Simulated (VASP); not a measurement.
# PtSe₂: self-consistent run

PtSe₂, slab, 9 atoms in the cell. AM05; PAW potentials Se, Pt (PBE set).

What the run is for: a run that is hard to end; Accuracy asked: standard; Way to the ground state: all bands at once from scratch.

## Input

INCAR:
```
SYSTEM = PtSe2
GGA = AM
LDIPOL = .True.
IDIPOL = 3
DIPOL = 0.5 0.5 0.500
ISMEAR = 0
SIGMA = 0.03
LWAVE = .False.
LCHARG = .False.
ISIF = 0
NELM = 100
ALGO = All
PREC = Accurate
LASPH = .True.
LREAL = .False.
EDIFF = 1E-6
GGA_COMPAT = .False.
ENCUT = 400
EFERMI = MIDGAP
NELMDL = -8
ISEARCH = 1
```

KPOINTS:
```
k-points
0
Gamma
  5 5 1
```

POSCAR:
```
PtSe2
1.0
    3.7240006046      0.0000000000      0.0000000000
   -1.8620003023      3.2250791273      0.0000000000
    0.0000000000      0.0000000000     27.6550000000
Se Pt
6 3
Direct
    0.6666666667      0.3333333334      0.2711986982
    0.3333333333      0.6666666666      0.3627192189
    0.6666666667      0.3333333334      0.4542397396
    0.3333333333      0.6666666666      0.5457602604
    0.6666666667      0.3333333334      0.6372807811
    0.3333333333      0.6666666666      0.7288013018
    0.0000000000      0.0000000000      0.3169589586
    0.0000000000      0.0000000000      0.5000000000
    0.0000000000      0.0000000000      0.6830410414
```

Commands:
```
cat potpaw_PBE.64/Se/POTCAR potpaw_PBE.64/Pt/POTCAR > POTCAR
mpirun -np 1 vasp_std > vasp.out
```

## Result

- Gap on the mesh (eV): 0.523
- Fermi level (eV): 1.565

Levels at the zone centre (eV from the valence top there):

| 1 | 2 | 3 |
|---|---|---|
| -0.954 | 0.000 | 0.869 |

The largest force is 0.262 eV/A.

VASP 6.6.1 took 244 s on 1 core (Intel Xeon 6975P-C (Granite Rapids)), a shared host.
